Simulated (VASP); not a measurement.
# SnF4 (I4/mmm) in VASP: notebook

The runs below take SnF4 through single point, with PBEsol.

All numbers are computed with VASP 6.6.1; they aren't measurements. Logs are shortened: lines on timing, memory, paths and dates and some standing lists are left out, and cuts for length are marked.

### Step 1. The cell of the first run

The structure is tetragonal, space group I4/mmm (No. 139). Conventional cell: a = 4.079 Å, b = 4.079 Å, c = 7.765 Å, α = 90.00°, β = 90.00°, γ = 90.00°. Sn (site symmetry 4/mmm) has 6 F at 1.89 to 2.04 Å within 2.5 Å. Within 2.5 Å of F (site symmetry 4mm) lie 1 Sn at 1.89 Å. Within 2.7 Å of F (site symmetry mmm) lie 2 Sn at 2.04 Å.

### Step 2. Single point, PBEsol (volume scaled by 0.94, then relaxed in part)

INCAR reads:

```
SYSTEM = SnF4
  ALGO = Normal
  EDIFF = 1E-7
  ENCUT = 520
  GGA = PS
  ISIF = 2
  ISMEAR = 0
  LASPH = .True.
  LCHARG = .False.
  LREAL = .False.
  LWAVE = .False.
  NBANDS = 29
  NELM = 80
  PREC = Accurate
  SIGMA = 0.02
```

KPOINTS reads:

```
k-points
0
Gamma
  8 8 8
  0 0 0
```

POSCAR reads:

```
SnF4
1.0
   -2.0395762078      2.0395762078      3.8824374327
    2.0395762078     -2.0395762078      3.8824374327
    2.0395762078      2.0395762078     -3.8824374327
Sn F
1 4
Direct
    0.0000000000      0.0000000000      0.0000000000
    0.2434550861      0.2434550861      0.0000000000
    0.7565449139      0.7565449139      0.0000000000
    0.5000000000      0.0000000000      0.5000000000
    0.0000000000      0.5000000000      0.5000000000
```

Potentials or basis: VASP PAW PBE potentials, release 64 (Sn_d, F).

Command:

```bash
$ cat potpaw_PBE.64/Sn_d/POTCAR potpaw_PBE.64/F/POTCAR > POTCAR
$ mpirun -np 1 vasp_std > vasp.out
```

OUTCAR:

```text
SYSTEM = SnF4
   EDIFF = 1E-7
   ENCUT = 520
   GGA = PS
   ISIF = 2
   ISMEAR = 0
   LASPH = .True.
   LREAL = .False.
   NELM = 80
   PREC = Accurate

 ion  position               nearest neighbor table
   1  0.000  0.000  0.000-   2 1.89   3 1.89   4 2.04   5 2.04   5 2.04   4 2.04
   2  0.243  0.243  0.000-   1 1.89
   3  0.757  0.757  0.000-   1 1.89
   4  0.500  0.000  0.500-   1 2.04   1 2.04
   5  0.000  0.500  0.500-   1 2.04   1 2.04

  LATTYP: Found a body centered tetragonal cell.
 ALAT       =     4.0791524156
 C/A-ratio  =     1.9035510504

  Lattice vectors:

 A1 = (  -2.0395762078,   2.0395762078,   3.8824374327)
 A2 = (   2.0395762078,  -2.0395762078,   3.8824374327)
 A3 = (   2.0395762078,   2.0395762078,  -3.8824374327)

Analysis of symmetry for initial positions (statically):
=====================================================================
 Subroutine PRICEL returns:
 Original cell was already a primitive cell.

 Routine SETGRP: Setting up the symmetry group for a
 body centered tetragonal supercell.

 Subroutine GETGRP returns: Found 16 space group operations
 (whereof 16 operations were pure point group operations)
 out of a pool of 16 trial point group operations.

The static configuration has the point symmetry D_4h.

Analysis of symmetry for dynamics (positions and initial velocities):
=====================================================================
 Subroutine PRICEL returns:
 Original cell was already a primitive cell.

 Routine SETGRP: Setting up the symmetry group for a
 body centered tetragonal supercell.

 Subroutine GETGRP returns: Found 16 space group operations
 (whereof 16 operations were pure point group operations)
 out of a pool of 16 trial point group operations.

The dynamic configuration has the point symmetry D_4h.

 Subroutine INISYM returns: Found 16 space group operations
 (whereof 16 operations are pure point group operations),
 and found     1 'primitive' translations

----------------------------------------------------------------------------------------

                                     Primitive cell

  volume of cell :      64.6018

  direct lattice vectors                    reciprocal lattice vectors
    -2.039576208  2.039576208  3.882437433     0.000000000  0.245148967  0.128785076
     2.039576208 -2.039576208  3.882437433     0.245148967  0.000000000  0.128785076
     2.039576208  2.039576208 -3.882437433     0.245148967  0.245148967  0.000000000

  length of vectors
     4.836637534  4.836637534  4.836637534     0.276918060  0.276918060  0.346692994

  position of ions in fractional coordinates (direct lattice)
     0.000000000  0.000000000  0.000000000
     0.243455086  0.243455086  0.000000000
     0.756544914  0.756544914  0.000000000
     0.500000000  0.000000000  0.500000000
     0.000000000  0.500000000  0.500000000

  ion indices of the primitive-cell ions
   primitive index   ion index
                 1           1
                 2           2
                 3           3
                 4           4
                 5           5

----------------------------------------------------------------------------------------

 KPOINTS: k-points

Automatic generation of k-mesh.
 Grid dimensions read from file:
 generate k-points for:    8    8    8

 Generating k-lattice:

  Cartesian coordinates                     Fractional coordinates (reciprocal lattice)
     0.000000000  0.030643621  0.016098135     0.125000000  0.000000000  0.000000000
     0.030643621  0.000000000  0.016098135     0.000000000  0.125000000  0.000000000
     0.030643621  0.030643621  0.000000000     0.000000000  0.000000000  0.125000000

  Length of vectors
     0.034614757  0.034614757  0.043336624

  Shift w.r.t. Gamma in fractional coordinates (k-lattice)
     0.000000000  0.000000000  0.000000000

 Subroutine IBZKPT returns following result:
 ===========================================

 Found     59 irreducible k-points:

 Following reciprocal coordinates:
            Coordinates               Weight
  0.000000  0.000000  0.000000      1.000000
  0.125000  0.000000  0.000000      8.000000
  0.250000  0.000000  0.000000      8.000000
  0.375000  0.000000 -0.000000      8.000000
  0.500000  0.000000  0.000000      4.000000
  0.125000  0.125000  0.000000      8.000000
[... 16 lines left out ...]
  0.250000  0.125000  0.125000     16.000000
  0.375000  0.125000  0.125000      8.000000
 [... further k-points ...]
   k-points           NKPTS =     59   k-points in BZ     NKDIM =     59   number of bands    NBANDS=     29
   number of dos      NEDOS =    301   number of ions     NIONS =      5
   total plane-waves  NPLWV =  46656
   dimension x,y,z NGX =    36 NGY =   36 NGZ =   36
   dimension x,y,z NGXF=    72 NGYF=   72 NGZF=   72
   ions per type =               1   4
   NGX,Y,Z   is equivalent  to a cutoff of  12.37, 12.37, 12.37 a.u.
   NGXF,Y,Z  is equivalent  to a cutoff of  24.75, 24.75, 24.75 a.u.
 SYSTEM =  SnF4
   PREC   = accura    normal or accurate (medium, high low for compatibility)
   ISTART =      0    job   : 0-new  1-cont  2-samecut
   ICHARG =      2    charge: 1-file 2-atom 10-const
   ISPIN  =      1    spin polarized calculation?
   LNONCOLLINEAR =      F non collinear calculations
   LSORBIT =      F    spin-orbit coupling
   LASPH  =      T    aspherical Exc in radial PAW
   ENCUT  =  520.0 eV  38.22 Ry    6.18 a.u.   8.99  8.99  8.99*2*pi/ulx,y,z
   NELM   =     80;   NELMIN=  2; NELMDL= -5     # of ELM steps
   EDIFF  = 0.1E-06   stopping-criterion for ELM
   LREAL  =      F    real-space projection
   EDIFFG = 0.1E-05   stopping-criterion for IOM
   NSW    =      0    number of steps for IOM
   IBRION =     -1    ionic relax: 0-MD 1-quasi-New 2-CG
   NFREE  =      0    steps in history (QN), initial steepest desc. (CG)
   ISIF   =      2    stress and relaxation
   ISYM   =      2    0-nonsym 1-usesym 2-fastsym
   POTIM  = 0.5000    time-step for ionic-motion
   TEBEG  =    0.0;   TEEND  =   0.0 temperature during run
   PSTRESS=    0.0 pullay stress
   NELECT =      42.0000    total number of electrons
   NUPDOWN=      -1.0000    fix difference up-down
   EMIN   =  10.00;   EMAX   =-10.00  energy-range for DOS
   EFERMI =   0.00;   METHOD = LEGACY
   ISMEAR =     0;   SIGMA  =   0.02  broadening in eV -4-tet -1-fermi 0-gaus
   EFERMI_NEDOS =   21; number of points for ismear=-14 and -15
   IALGO  =     38    algorithm
   IMIX   =      4    mixing-type and parameters
     AMIX     =   0.40;   BMIX     =  1.00
     AMIX_MAG =   1.60;   BMIX_MAG =  1.00
  volume/ion in A,a.u.               =      12.92        87.19
  Fermi-wavevector in a.u.,A,eV,Ry     =   1.418219  2.680044 27.365993  2.011344
  Thomas-Fermi vector in A             =   2.539367
   LORBIT       =      0    0 simple, 1 ext, 2 COOP (PROOUT), +10 PAW based schemes
   GGA     = PS    functional components
   LHFCALC =     F    Hartree Fock is set to
   AEXX    =    0.0000 exact exchange contribution
   IVDW    =     0    specifies the selected vdW correction
   LEPSILON=     F    determine dielectric tensor
   LRPA    =     F    only Hartree local field effects (RPA)
 non-spin polarized calculation
 Gauss-broadening in eV      SIGMA  =   0.02
  energy-cutoff  :      520.00
  volume of cell :       64.60
 maximum number of plane-waves:      1774
   NGX = 17   NGY = 17   NGZ = 17

 number of electron      42.0000006 magnetization

 Free energy of the ion-electron system (eV)
  ---------------------------------------------------
  ext. energy  EPLUGINS =         0.00000000
  ---------------------------------------------------
  free energy    TOTEN  =       -23.83202057 eV

  energy without entropy =      -23.83202057  energy(sigma->0) =      -23.83202057

 E-fermi :   0.0367     XC(G=0): -10.0283

 val. band max:       -0.0599741020   @ k =   0.5000   0.5000   0.0000
 cond. band min:       3.2214072816   @ k =   0.0000   0.0000   0.0000
 fundamental gap:      3.2813813835
 Fermi energy:         0.0367109488

 k-point     1 :       0.0000    0.0000    0.0000
  band No.  band energies     occupation
      1     -22.1188      2.00000
      2     -21.9985      2.00000
      3     -21.4539      2.00000
      4     -19.8298      2.00000
      5     -19.0690      2.00000
      6     -18.9233      2.00000
[... 21 lines left out ...]
     28      15.9670      0.00000
     29      16.0778      0.00000

 k-point     2 :       0.1250    0.0000    0.0000
  band No.  band energies     occupation
      1     -22.0902      2.00000
      2     -21.9444      2.00000
      3     -21.4371      2.00000
      4     -19.8507      2.00000
      5     -19.0715      2.00000
      6     -18.9254      2.00000
[... 21 lines left out ...]
     28      15.8702      0.00000
     29      16.0398      0.00000

 k-point     3 :       0.2500    0.0000    0.0000
  band No.  band energies     occupation
      1     -22.0713      2.00000
      2     -21.7397      2.00000
      3     -21.3929      2.00000
      4     -19.9032      2.00000
      5     -19.0775      2.00000
      6     -18.9308      2.00000
[... 21 lines left out ...]
     28      15.8963      0.00000
     29      16.2121      0.00000

 k-point     4 :       0.3750    0.0000   -0.0000
  band No.  band energies     occupation
      1     -22.0685      2.00000
      2     -21.4721      2.00000
      3     -21.3411      2.00000
      4     -19.9598      2.00000
      5     -19.0835      2.00000
      6     -18.9367      2.00000
[... 21 lines left out ...]
     28      16.2322      0.00000
     29      16.3797      0.00000

 k-point     5 :       0.5000    0.0000    0.0000
  band No.  band energies     occupation
      1     -22.0684      2.00000
      2     -21.3535      2.00000
      3     -21.3006      2.00000
      4     -19.9845      2.00000
      5     -19.0859      2.00000
      6     -18.9399      2.00000
[... 21 lines left out ...]
     28      16.4458      0.00000
     29      16.5245      0.00000
[... 510 lines left out ...]
     28      16.1667      0.00000
     29      16.4849      0.00000

 k-point    22 :       0.1250    0.1250    0.1250
  band No.  band energies     occupation
      1     -21.7938      2.00000
      2     -21.7065      2.00000
      3     -21.3711      2.00000
      4     -19.9282      2.00000
      5     -19.0860      2.00000
      6     -18.9319      2.00000
[... 21 lines left out ...]
     28      15.5576      0.00000
     29      16.7004      0.00000

 k-point    23 :       0.2500    0.1250    0.1250
  band No.  band energies     occupation
      1     -21.7582      2.00000
      2     -21.4739      2.00000
      3     -21.3251      2.00000
      4     -19.9690      2.00000
      5     -19.0917      2.00000
      6     -18.9366      2.00000
[... 21 lines left out ...]
     28      15.6767      0.00000
     29      17.0128      0.00000

 k-point    24 :       0.3750    0.1250    0.1250
  band No.  band energies     occupation
      1     -21.7589      2.00000
      2     -21.3490      2.00000
      3     -21.2928      2.00000
      4     -19.9871      2.00000
      5     -19.0940      2.00000
      6     -18.9938      2.00000
[... 21 lines left out ...]
     28      15.8969      0.00000
     29      16.9957      0.00000

 [... further k-points ...]
[... 5 lines left out ...]
  --------------------------------------------------------------------------------------
  -------------------------------------------------------------------------------------
  Total        0.8383365      0.8383365      1.2592054      0.0000000      0.0000000      0.0000000
  in kB       20.7914417     20.7914417     31.2293421      0.0000000      0.0000000      0.0000000
  external PRESSURE =      24.2707418 kB  Pullay stress =       0.0000000 kB

 VOLUME and BASIS-vectors are now :
 -----------------------------------------------------------------------------
  energy-cutoff  :      520.00
  volume of cell :       64.60
      direct lattice vectors                 reciprocal lattice vectors
    -2.039576208  2.039576208  3.882437433     0.000000000  0.245148967  0.128785076
     2.039576208 -2.039576208  3.882437433     0.245148967  0.000000000  0.128785076
     2.039576208  2.039576208 -3.882437433     0.245148967  0.245148967  0.000000000

 POSITION                                       TOTAL-FORCE (eV/Angst)
 -----------------------------------------------------------------------------------
      0.00000      0.00000      0.00000        -0.000000     -0.000000     -0.000000
      0.00000      0.00000      1.89040         0.000000      0.000000      0.200084
      0.00000      0.00000      5.87448        -0.000000     -0.000000     -0.200084
      0.00000      2.03958      0.00000        -0.000000     -0.000000      0.000000
      2.03958      0.00000      0.00000        -0.000000     -0.000000     -0.000000
 -----------------------------------------------------------------------------------
    total drift:                                0.000000      0.000000     -0.000000

  FREE ENERGIE OF THE ION-ELECTRON SYSTEM (eV)
  ---------------------------------------------------
  free  energy   TOTEN  =       -23.8320205738 eV

  energy  without entropy=      -23.8320205738  energy(sigma->0) =      -23.83202057
```

It took 3.4 min on 1 thread of Oxide Virtual Turin-like, shared host; peak memory 0.21 GiB.

Results:

* Free energy: -23.8320 eV
* Pressure: 2.4 GPa
* Largest force: 0.200 eV/Å
* Band gap on the k mesh: 3.28 eV, indirect (least direct gap 3.49 eV)

Forces in eV/Å, atoms in the order of the input:
```
Sn   0.000  0.000  0.000
F    0.000  0.000  0.200
F    0.000  0.000 -0.200
F    0.000  0.000  0.000
F    0.000  0.000  0.000
```

Levels at points of the mesh, in eV from the valence-band top:
```
           k point  band 19  band 20  band 21  band 22  band 23  band 24
(0.00, 0.00, 0.00)    -1.11    -0.21    -0.21     3.28    11.77    12.54
(0.50, 0.00, 0.00)    -0.74    -0.58    -0.46     5.93     9.32    11.79
(0.50, 0.50, 0.00)    -0.51    -0.26     0.00     7.67     8.62     9.26
(0.50, 0.50, 0.50)    -0.96    -0.14    -0.14     4.48    10.44    12.87
```

Caveat: the cell differs from its parent crystal (volume scaled by 0.94, then relaxed in part); the PAW data sets were made with another functional, which shifts forces and pressure a little; spin-orbit coupling is left out, which moves the levels of the heavy elements.

### Step 3. Single point, PBEsol (volume scaled by 0.97, then relaxed in part)

INCAR reads:

```
  PREC = Accurate
  ENCUT = 520
  EDIFF = 1E-6
  ISMEAR = 0
  SIGMA = 0.02
  LREAL = False
  LASPH = True
  NELM = 60
  ALGO = Normal
  ISIF = 2
  LWAVE = False
  LCHARG = False
  GGA = PS
  NBANDS = 29
```

KPOINTS reads:

```
Automatic mesh
0
Gamma
  8 8 8
```

POSCAR reads:

```
SnF4
1.0
   -2.0464217668      2.0464217668      3.9795863036
    2.0464217668     -2.0464217668      3.9795863036
    2.0464217668      2.0464217668     -3.9795863036
Sn F
1 4
Direct
    0.0000000000      0.0000000000      0.0000000000
    0.2374285278      0.2374285278      0.0000000000
    0.7625714722      0.7625714722      0.0000000000
    0.5000000000      0.0000000000      0.5000000000
    0.0000000000      0.5000000000      0.5000000000
```

Potentials or basis: VASP PAW PBE potentials, release 64 (Sn_d, F).

Command:

```bash
$ cat potpaw_PBE.64/Sn_d/POTCAR potpaw_PBE.64/F/POTCAR > POTCAR
$ mpirun -np 1 vasp_std > vasp.out
```

It took 4 min on 1 thread of Oxide Virtual Turin-like, shared host; peak memory 0.25 GiB.

The run converged. Its results:

```
Free energy            : -23.8492 eV
Pressure               : 1.4 GPa
Largest force          : 0.199 eV/Å
Band gap on the k mesh : 3.26 eV, indirect (least direct gap 3.49 eV)
```

Forces on the atoms (eV/Å):
```
Sn   0.000  0.000  0.000
F    0.000  0.000  0.199
F    0.000  0.000 -0.199
F    0.000  0.000  0.000
F    0.000  0.000  0.000
```

Stress tensor (GPa, compression positive):
```
1.06 0.00 0.00
0.00 1.06 0.00
0.00 0.00 2.09
```

Levels at points of the mesh, in eV from the valence-band top:
| k point | band 18 | band 19 | band 20 | band 21 | band 22 | band 23 | band 24 | band 25 |
| --- | --- | --- | --- | --- | --- | --- | --- | --- |
| (0.00, 0.00, 0.00) | -1.16 | -1.16 | -0.23 | -0.23 | 3.26 | 11.55 | 12.44 | 12.44 |
| (0.50, 0.00, 0.00) | -0.77 | -0.72 | -0.59 | -0.45 | 5.84 | 9.19 | 11.69 | 12.03 |
| (0.50, 0.50, 0.00) | -0.96 | -0.55 | -0.29 | 0.00 | 7.58 | 8.56 | 9.14 | 11.05 |
| (0.50, 0.50, 0.50) | -0.98 | -0.98 | -0.15 | -0.15 | 4.40 | 10.31 | 12.54 | 12.91 |

Caveat: the cell differs from its parent crystal (volume scaled by 0.97, then relaxed in part); the PAW data sets were made with another functional, which shifts forces and pressure a little; spin-orbit coupling is left out, which moves the levels of the heavy elements. A k mesh can miss the band edges.

### Step 4. Single point, PBEsol

This run uses another cell than the first one, of 13.75 Å³/atom, 1.064 times its volume.

INCAR reads:

```
PREC = Accurate
ENCUT = 520
EDIFF = 1E-6
ISMEAR = 0
SIGMA = 0.02
LREAL = False
LASPH = True
NELM = 100
ALGO = Normal
ISIF = 2
LWAVE = False
LCHARG = False
GGA = PS
NBANDS = 29
```

KPOINTS reads:

```
regular mesh
0
Gamma
  8 8 8
```

POSCAR reads:

```
SnF4
1.0
   -2.0525662798      2.0525662798      4.0781397722
    2.0525662798     -2.0525662798      4.0781397722
    2.0525662798      2.0525662798     -4.0781397722
Sn F
1 4
Direct
    0.0000000000      0.0000000000      0.0000000000
    0.2315637264      0.2315637264      0.0000000000
    0.7684362736      0.7684362736      0.0000000000
    0.5000000000      0.0000000000      0.5000000000
    0.0000000000      0.5000000000      0.5000000000
```

Command:

```bash
$ cat potpaw_PBE.64/Sn_d/POTCAR potpaw_PBE.64/F/POTCAR > POTCAR
$ mpirun -np 1 vasp_std > vasp.out
```

It took 3.7 min on 1 thread of Oxide Virtual Turin-like, shared host; peak memory 0.26 GiB.

It converged, with:

| Item | Value |
| --- | --- |
| Free energy | -23.8551 eV |
| Pressure | 0.6 GPa |
| Largest force | 0.198 eV/Å |
| Band gap on the k mesh | 3.26 eV, indirect (least direct gap 3.50 eV) |

Forces on the atoms (eV/Å):
```
Sn   0.000  0.000  0.000
F    0.000  0.000  0.198
F    0.000  0.000 -0.198
F    0.000  0.000  0.000
F    0.000  0.000  0.000
```

Stress tensor (GPa, compression positive):
```
0.26 0.00 0.00
0.00 0.26 0.00
0.00 0.00 1.36
```

Levels at points of the mesh, in eV from the valence-band top:
```
           k point  band 18  band 19  band 20  band 21  band 22  band 23  band 24  band 25
(0.00, 0.00, 0.00)    -1.12    -1.12    -0.25    -0.25     3.26    11.35    12.37    12.37
(0.50, 0.00, 0.00)    -0.79    -0.70    -0.60    -0.44     5.77     9.09    11.59    11.97
(0.50, 0.50, 0.00)    -1.00    -0.58    -0.32     0.00     7.50     8.51     9.03    11.04
(0.50, 0.50, 0.50)    -0.98    -0.98    -0.16    -0.16     4.33    10.19    12.26    12.80
```

Caveat: the PAW data sets were made with another functional, which shifts forces and pressure a little; spin-orbit coupling is left out, which moves the levels of the heavy elements.

### Step 5. The runs side by side

| cell | gap on the mesh (eV) | pressure (GPa) | largest force (eV/Å) |
| --- | --- | --- | --- |
| a = 4.837 Å, angles 130.1, 130.1, 73.2°, 5 atoms | 3.28 | 2.4 | 0.20 |
| a = 4.921 Å, angles 130.8, 130.8, 72.1°, 5 atoms | 3.26 | 1.4 | 0.20 |
| a = 5.006 Å, angles 131.6, 131.6, 70.9°, 5 atoms | 3.26 | 0.6 | 0.20 |

Alike in all rows: task single point; level PBEsol; potentials or basis VASP PAW PBE potentials, release 64 (Sn_d, F); no spin polarisation; k mesh 8 × 8 × 8; cutoff (eV) 520; smearing gaussian 0.02 eV.

Caveats: the PAW data sets were made with another functional, which shifts forces and pressure a little; spin-orbit coupling is left out, which moves the levels of the heavy elements.

Total energies depend on the potentials used, so only differences within one code and one set of settings carry meaning.
